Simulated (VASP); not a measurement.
# CaSn: the relaxed cell at several levels of theory

Aim: relax CaSn at several levels of theory and compare the cells. The starting structure is a computed structure from the Materials Project. The first relaxation on each setting starts from this cell expanded by 3 % in volume.

Main program and level: VASP 6.6.1; Kohn-Sham DFT with plane waves and PAW; PBEsol, LDA, PBE and PBEsol + D3(BJ).

### 1. The structure

The structure is orthorhombic, space group Cmcm (No. 63). The conventional cell has a = 4.828 Å, b = 11.507 Å, c = 4.383 Å, α = 90.00°, β = 90.00°, γ = 90.00°. Sn has 2 Sn at 2.93 Å and 7 Ca at 3.25 to 3.48 Å nearest. Nearest to Ca lie 7 Sn at 3.25 to 3.48 Å. Farther neighbours are not listed.

As a file:

```
Sn Ca
1.0
     2.41376   -5.75365    0.00000
     2.41376    5.75365    0.00000
     0.00000    0.00000    4.38321
Sn Ca
2 2
Direct
  0.58435 0.41565 0.25000
  0.41565 0.58435 0.75000
  0.86669 0.13331 0.25000
  0.13331 0.86669 0.75000
```

### 2. Relaxation with PBEsol

PBEsol restores the gradient expansion of exchange and is tuned for the cells of solids. This run starts from the cell of an earlier relaxation, which isn't shown; the restart sets up the plane waves anew.

INCAR

```
SYSTEM = CaSn
PREC = Accurate
ENCUT = 450
EDIFF = 1E-06
NELM = 100
ISMEAR = 1
SIGMA = 0.15
LREAL = .FALSE.
ALGO = Normal
GGA = PS
NBANDS = 30
LORBIT = 11
LWAVE = .FALSE.
LCHARG = .FALSE.
KPAR = 4
IBRION = 2
NSW = 50
ISIF = 3
EDIFFG = -0.004
```

POSCAR

```
CaSn
1.0
    2.3720693297     -5.7241545150      0.0000000000
    2.3720693297      5.7241545150      0.0000000000
    0.0000000000      0.0000000000      4.3255477675
Sn Ca
2 2
Direct
    0.5851744113      0.4148255887      0.2500000000
    0.4148255887      0.5851744113      0.7500000000
    0.8658537276      0.1341462724      0.2500000000
    0.1341462724      0.8658537276      0.7500000000
```

KPOINTS

```
Automatic mesh
0
Gamma
8 8 8
0 0 0
```

Potentials, in the order of the species: Sn_d and Ca_sv (PBE family, release 64).

Started as:

```console
$ mpirun -np 4 vasp_std
```

The log of the run:

```text
[banner, memory and clock lines left out]
running    4 mpi-ranks, on    1 nodes
 distrk:  each k-point on    1 cores,    4 groups
 distr:  one band on    1 cores,    1 groups

 POSCAR found type information on POSCAR SnCa
 POSCAR found :  2 types and       4 ions
|                                                                             |
|               ----> ADVICE to this user running VASP <----                  |
|                                                                             |
|     You enforced a specific xc type in the INCAR file but a different       |
|     [... a line on the potential file left out ...]
|     I HOPE YOU KNOW WHAT YOU ARE DOING!                                     |
|                                                                             |

 LDA part: xc-table for (Slater+PW92), standard interpolation
 POSCAR, INCAR and KPOINTS ok, starting setup
 FFT: planning ... GRIDC
 FFT: planning ... GRID_SOFT
 FFT: planning ... GRID
 WAVECAR not read
 entering main loop
       N       E                     dE             d eps       ncg     rms          rms(c)
DAV:   1     0.485099588524E+03    0.48510E+03   -0.22571E+04  6318   0.187E+03
DAV:   2     0.355487446501E+02   -0.44955E+03   -0.43985E+03  6306   0.519E+02
DAV:   3    -0.122004082189E+02   -0.47749E+02   -0.46752E+02  8742   0.167E+02
DAV:   4    -0.155960768177E+02   -0.33957E+01   -0.33578E+01 10042   0.374E+01
DAV:   5    -0.157496405900E+02   -0.15356E+00   -0.15345E+00 10258   0.626E+00    0.583E+00
DAV:   6    -0.156061289737E+02    0.14351E+00   -0.17868E-01  8132   0.414E+00    0.335E+00
DAV:   7    -0.155516520296E+02    0.54477E-01   -0.15372E-01  7660   0.385E+00    0.342E-01
DAV:   8    -0.155526472429E+02   -0.99521E-03   -0.31659E-02 10284   0.125E+00    0.174E-01
DAV:   9    -0.155526841566E+02   -0.36914E-04   -0.16558E-03  8922   0.279E-01    0.115E-01
DAV:  10    -0.155527744752E+02   -0.90319E-04   -0.83648E-04  9516   0.204E-01    0.505E-02
DAV:  11    -0.155527427813E+02    0.31694E-04   -0.11751E-04  9098   0.933E-02    0.951E-03
DAV:  12    -0.155527403847E+02    0.23967E-05   -0.28485E-05  7866   0.318E-02    0.493E-03
DAV:  13    -0.155527406979E+02   -0.31324E-06   -0.37177E-06  6384   0.193E-02
   1 F= -.15552741E+02 E0= -.15553005E+02  d E =-.155527E+02
[...]
2 F= -.15552745E+02 E0= -.15553009E+02  d E =-.474728E-05
[...]
3 F= -.15552745E+02 E0= -.15553009E+02  d E =-.452736E-05
[...]
4 F= -.15552746E+02 E0= -.15553010E+02  d E =-.554111E-05
 curvature:  -0.27 expect dE=-0.332E-05 dE for cont linesearch -0.329E-05
 ZBRENT: interpolating
 opt :   0.9459  next Energy=   -15.552746 (dE=-0.493E-05)
 bond charge predicted
       N       E                     dE             d eps       ncg     rms          rms(c)
DAV:   1    -0.155527497785E+02   -0.28093E-05   -0.92434E-05  7278   0.107E-01    0.110E-02
DAV:   2    -0.155527470461E+02    0.27325E-05   -0.83360E-06  8000   0.319E-02    0.560E-03
DAV:   3    -0.155527460314E+02    0.10147E-05   -0.27372E-06  5602   0.187E-02    0.753E-04
DAV:   4    -0.155527458358E+02    0.19563E-06   -0.57899E-07  3976   0.648E-03
   5 F= -.15552746E+02 E0= -.15553009E+02  d E =-.513783E-05
 curvature:  -0.01 expect dE=-0.729E-07 dE for cont linesearch -0.120E-07
 trial: gam= 0.00000 g(F)=  0.136E-05 g(S)=  0.356E-05 ort =-0.403E-05 (trialstep = 0.989E+00)
 search vector abs. value=  0.491E-05
 reached required accuracy - stopping structural energy minimisation
```

The job ended after 3.7 min (4 MPI ranks of AMD EPYC 7R43, shared host; peak memory 1.7 GiB; 15 min of CPU time).

The logs omit lines about the potential files and the build; timing stands in the text.

Parts of OUTCAR (step 2):

```text
ion  position               nearest neighbor table
   1  0.585  0.415  0.250-   2 2.91   2 2.91   3 3.21   4 3.26   4 3.26   4 3.26   4 3.26   3 3.45
                             3 3.45
   2  0.415  0.585  0.750-   1 2.91   1 2.91   4 3.21   3 3.26   3 3.26   3 3.26   3 3.26   4 3.45
                             4 3.45
   3  0.866  0.134  0.250-   1 3.21   2 3.26   2 3.26   2 3.26   2 3.26   1 3.45   1 3.45
   4  0.134  0.866  0.750-   2 3.21   1 3.26   1 3.26   1 3.26   1 3.26   2 3.45   2 3.45

  LATTYP: Found a base centered orthorhombic cell.
 ALAT       =     4.7441386594
 B/A-ratio  =     2.4131480658
 C/A-ratio  =     0.9117667248

 Subroutine GETGRP returns: Found  8 space group operations
 (whereof  4 operations were pure point group operations)

The static configuration has the point symmetry C_2h.
 The point group associated with its full space group is D_2h.

 Found    105 irreducible k-points:

   k-points           NKPTS =    105   k-points in BZ     NKDIM =    105   number of bands    NBANDS=     30

   dimension x,y,z NGX =    48 NGY =   48 NGZ =   30
   dimension x,y,z NGXF=    96 NGYF=   96 NGZF=   60

   ENCUT  =  450.0 eV  33.07 Ry    5.75 a.u.  10.72 10.72  7.48*2*pi/ulx,y,z

   NELECT =      48.0000    total number of electrons

 k-points in reciprocal lattice and weights: Automatic mesh
   0.00000000  0.00000000  0.00000000       0.002
   0.12500000 -0.00000000  0.00000000       0.008
   0.25000000 -0.00000000  0.00000000       0.008
   0.37500000  0.00000000  0.00000000       0.008
   0.50000000 -0.00000000  0.00000000       0.004
   0.12500000  0.12500000  0.00000000       0.004
   0.25000000  0.12500000  0.00000000       0.008
   0.37500000  0.12500000  0.00000000       0.008
   0.50000000  0.12500000  0.00000000       0.008
[...]
-0.37500000  0.37500000  0.50000000       0.004
   0.50000000  0.50000000  0.50000000       0.002

 average (electrostatic) potential at core
       1-101.2203       2-101.2203       3 -44.7540       4 -44.7540

 E-fermi :   5.2386

 k-point     1 :       0.0000    0.0000    0.0000
  band No.  band energies     occupation
    ...
     19      -4.2739      2.00000
     20      -0.3863      2.00000
     21       2.6779      2.00000
     22       3.7516      2.00000
     23       4.1782      2.00000
     24       5.3921     -0.05476
     25       5.9112     -0.00000
     26       6.1182     -0.00000
     27       7.4164     -0.00000
     28       8.1686     -0.00000
    ...

 k-point     2 :       0.1250   -0.0000    0.0000
  band No.  band energies     occupation
    ...
     20      -0.3735      2.00000
     21       2.5425      2.00000
     22       3.5652      2.00000
     23       4.1349      2.00000
     24       5.0070      2.05132
     25       5.9832     -0.00000
     26       6.5145     -0.00000
     27       7.2950     -0.00000
     28       7.6193     -0.00000
     29       8.3359      0.00000
    ...

 k-point     3 :       0.2500   -0.0000    0.0000
  band No.  band energies     occupation
    ...
     20      -0.3465      2.00000
     21       2.1138      2.00000
     22       3.3600      2.00000
     23       4.0323      2.00000
     24       4.4157      2.00000
     25       6.2909     -0.00000
     26       6.8744     -0.00000
     27       7.2318     -0.00000
     28       7.5074     -0.00000
     29       7.8239     -0.00000
    ...

  Total       -0.0071836     -0.0148321     -0.0048397      0.0000000      0.0000000      0.0000000
  in kB       -0.0979104     -0.2021579     -0.0659634      0.0000000      0.0000000      0.0000000
  external PRESSURE =      -0.1220105 kB  Pullay stress =       0.0000000 kB

  energy-cutoff  :      450.00
  volume of cell :      117.55
      direct lattice vectors                 reciprocal lattice vectors
     2.372668350 -5.724846608 -0.000000000     0.210733203 -0.087338585  0.000000000
     2.372668350  5.724846608  0.000000000     0.210733203  0.087338585  0.000000000
     0.000000000  0.000000000  4.327041236     0.000000000 -0.000000000  0.231104800

 POSITION                                       TOTAL-FORCE (eV/Angst)
 -----------------------------------------------------------------------------------
      2.37267     -0.97506      1.08176         0.000000      0.002985      0.000000
      2.37267      0.97506      3.24528         0.000000     -0.002985     -0.000000
      2.37267     -4.18881      1.08176         0.000000      0.002269      0.000000
      2.37267      4.18881      3.24528         0.000000     -0.002269     -0.000000
 -----------------------------------------------------------------------------------
    total drift:                                0.000000     -0.000000     -0.000000

  FREE ENERGIE OF THE ION-ELECTRON SYSTEM (eV)
  ---------------------------------------------------
  free  energy   TOTEN  =       -15.5527458358 eV

  energy  without entropy=      -15.5535355647  energy(sigma->0) =      -15.55300908

 reached required accuracy - stopping structural energy minimisation

 total charge
# of ion       s       p       d       tot
------------------------------------------
    1        1.166   1.271   9.946  12.383
    2        1.166   1.271   9.946  12.383
    3        2.042   5.841   0.255   8.138
    4        2.042   5.841   0.255   8.138
--------------------------------------------------
tot          6.416  14.225  20.402  41.043

[... 3 further parts left out ...]
```

CONTCAR:

```
CaSn
   1.00000000000000
     2.3726683502703763   -5.7248466082173310   -0.0000000000000000
     2.3726683502703763    5.7248466082173310    0.0000000000000000
     0.0000000000000000    0.0000000000000000    4.3270412364104454
  Sn              Ca
     2     2
Direct
     0.5851599646827890    0.4148400353172110    0.2500000000000000
     0.4148400353172110    0.5851599646827890    0.7500000000000000
     0.8658445183827659    0.1341554816172341    0.2500000000000000
     0.1341554816172341    0.8658445183827659    0.7500000000000000
```

The PAW data sets were made with PBE, which is usual practice but a small mismatch for other functionals. The run keeps the 8 symmetry operations of its start, so it cannot find a distortion of lower symmetry.

With PBEsol the relaxed cell holds 29.387 Å³ an atom, -3.45 % against the starting cell, with a = 4.745 Å, b = 11.450 Å and c = 4.327 Å.

### 3. Relaxation with LDA

LDA, the lowest rung, knows the local density alone. This run starts from the cell of an earlier relaxation, which isn't shown; the restart sets up the plane waves anew.

Edit INCAR of step 2 so:

```diff
@@ -9,3 +9,3 @@
 ALGO = Normal
-GGA = PS
+GGA = CA
 NBANDS = 30
```

POSCAR

```
CaSn
1.0
    2.3375003134     -5.6391904126      0.0000000000
    2.3375003134      5.6391904126      0.0000000000
    0.0000000000      0.0000000000      4.2773368404
Sn Ca
2 2
Direct
    0.5856318769      0.4143681231      0.2500000000
    0.4143681231      0.5856318769      0.7500000000
    0.8661368319      0.1338631681      0.2500000000
    0.1338631681      0.8661368319      0.7500000000
```

KPOINTS is that of step 2.

PAW data sets: Sn_d and Ca_sv (LDA family, release 64).

Started as:

```console
$ mpirun -np 4 vasp_std
```

The log of the run:

```text
[banner, memory and clock lines left out]
running    4 mpi-ranks, on    1 nodes
[...]
LDA part: xc-table for (Slater(with rela. corr.)+CA(PZ))
 , standard interpolation
 POSCAR, INCAR and KPOINTS ok, starting setup
[...]
entering main loop
       N       E                     dE             d eps       ncg     rms          rms(c)
DAV:   1     0.488968677120E+03    0.48897E+03   -0.22537E+04  6336   0.190E+03
DAV:   2     0.358451965777E+02   -0.45312E+03   -0.44325E+03  6336   0.524E+02
DAV:   3    -0.129174223571E+02   -0.48763E+02   -0.47684E+02  8758   0.169E+02
DAV:   4    -0.164680703385E+02   -0.35506E+01   -0.35210E+01 10146   0.384E+01
[...]
DAV:  11    -0.163609801336E+02    0.13862E-04   -0.68358E-05  9068   0.767E-02    0.738E-03
DAV:  12    -0.163609799652E+02    0.16840E-06   -0.10152E-05  7610   0.192E-02    0.356E-03
DAV:  13    -0.163609799340E+02    0.31180E-07   -0.99519E-07  5126   0.114E-02
   1 F= -.16360980E+02 E0= -.16361206E+02  d E =-.163610E+02
[... from here on, the cycles between the ionic steps are left out ...]
   2 F= -.16360987E+02 E0= -.16361213E+02  d E =-.703361E-05
   3 F= -.16360987E+02 E0= -.16361213E+02  d E =-.694603E-05
   4 F= -.16360987E+02 E0= -.16361213E+02  d E =-.722664E-05
   5 F= -.16360987E+02 E0= -.16361213E+02  d E =-.714893E-05
[...]
reached required accuracy - stopping structural energy minimisation
```

Run time: 3.2 min. Hardware: 4 MPI ranks; peak memory 1.3 GiB; 13 min of CPU time.

Parts of OUTCAR (step 3):

```text
  Total       -0.0126573     -0.0116915     -0.0098109      0.0000000      0.0000000      0.0000000
  in kB       -0.1797190     -0.1660061     -0.1393042      0.0000000      0.0000000      0.0000000
  external PRESSURE =      -0.1616764 kB  Pullay stress =       0.0000000 kB

 POSITION                                       TOTAL-FORCE (eV/Angst)
 -----------------------------------------------------------------------------------
      2.33793     -0.96581      1.06962         0.000000      0.002607      0.000000
      2.33793      0.96581      3.20885         0.000000     -0.002607     -0.000000
      2.33793     -4.13018      1.06962         0.000000      0.002996      0.000000
      2.33793      4.13018      3.20885         0.000000     -0.002996     -0.000000
 -----------------------------------------------------------------------------------
    total drift:                               -0.000000      0.000000      0.000000

  FREE ENERGIE OF THE ION-ELECTRON SYSTEM (eV)
  ---------------------------------------------------
  free  energy   TOTEN  =       -16.3609870830 eV

  energy  without entropy=      -16.3616650868  energy(sigma->0) =      -16.36121308

[... 2 parts as in an earlier step ...]

[... 2 further parts left out ...]
[key lines of the parts left out:]
E-fermi :   5.4276
```

With LDA the relaxed cell holds 28.210 Å³ an atom, -7.32 % against the starting cell, with a = 4.676 Å, b = 11.281 Å and c = 4.278 Å. That is -4.01 % from PBEsol.

### 4. Relaxation with PBE

PBE, the usual starting point, adds the gradient of the density.

Edit INCAR of step 3 so:

```diff
@@ -9,3 +9,3 @@
 ALGO = Normal
-GGA = CA
+GGA = PE
 NBANDS = 30
```

POSCAR

```
CaSn
1.0
    2.4376588590     -5.8106222092      0.0000000000
    2.4376588590      5.8106222092      0.0000000000
    0.0000000000      0.0000000000      4.4266105071
Sn Ca
2 2
Direct
    0.5843464000      0.4156536000      0.2500000000
    0.4156536000      0.5843464000      0.7500000000
    0.8666861000      0.1333139000      0.2500000000
    0.1333139000      0.8666861000      0.7500000000
```

KPOINTS is that of step 3.

PAW data sets: Sn_d and Ca_sv (PBE family, release 64).

Started as:

```console
$ mpirun -np 4 vasp_std
```

The log of the run:

```text
[banner, memory and clock lines left out]
running    4 mpi-ranks, on    1 nodes
[...]
LDA part: xc-table for (Slater+PW92), standard interpolation
 POSCAR, INCAR and KPOINTS ok, starting setup
[...]
entering main loop
       N       E                     dE             d eps       ncg     rms          rms(c)
DAV:   1     0.484004884801E+03    0.48400E+03   -0.22548E+04  6330   0.183E+03
DAV:   2     0.367521881179E+02   -0.44725E+03   -0.43727E+03  6336   0.514E+02
DAV:   3    -0.107737077510E+02   -0.47526E+02   -0.46520E+02  8858   0.166E+02
DAV:   4    -0.141254866145E+02   -0.33518E+01   -0.33210E+01 10060   0.374E+01
[...]
DAV:  11    -0.141414527309E+02    0.26216E-04   -0.90591E-05  8714   0.649E-02    0.104E-02
DAV:  12    -0.141414500929E+02    0.26380E-05   -0.47091E-05  7694   0.331E-02    0.539E-03
DAV:  13    -0.141414501140E+02   -0.21118E-07   -0.69767E-06  6618   0.214E-02
   1 F= -.14141450E+02 E0= -.14141624E+02  d E =-.141415E+02
[... from here on, the cycles between the ionic steps are left out ...]
   2 F= -.14147534E+02 E0= -.14147732E+02  d E =-.608402E-02
   3 F= -.14147645E+02 E0= -.14147847E+02  d E =-.619517E-02
   4 F= -.14148326E+02 E0= -.14148562E+02  d E =-.680357E-03
   5 F= -.14148391E+02 E0= -.14148641E+02  d E =-.746006E-03
   6 F= -.14148422E+02 E0= -.14148676E+02  d E =-.306681E-04
   7 F= -.14148433E+02 E0= -.14148690E+02  d E =-.416592E-04
   8 F= -.14148440E+02 E0= -.14148700E+02  d E =-.735672E-05
 trial-energy change:   -0.000007  1 .order   -0.000010   -0.000028    0.000009
 step:   0.9785(harm=  0.9785)  dis= 0.00034  next Energy=   -14.148444 (dE=-0.109E-04)
 reached required accuracy - stopping structural energy minimisation
```

Wall time 7.9 min (4 MPI ranks); peak memory 1.8 GiB; 32 min of CPU time.

[end of part 1 of 2]

[Lines on the potential files, build, host, timing and source positions are cut from VASP's logs without a mark.]

[Logs are printed without paths, hosts, clocks, repeated set-up lines and the standing remarks that a program may print on its own settings, such as how far it seeks lower states.]

[Hosts, paths, dates, database ids (printed as entryN), source tags and the programs' standing remarks are cut or masked in the printed files.]
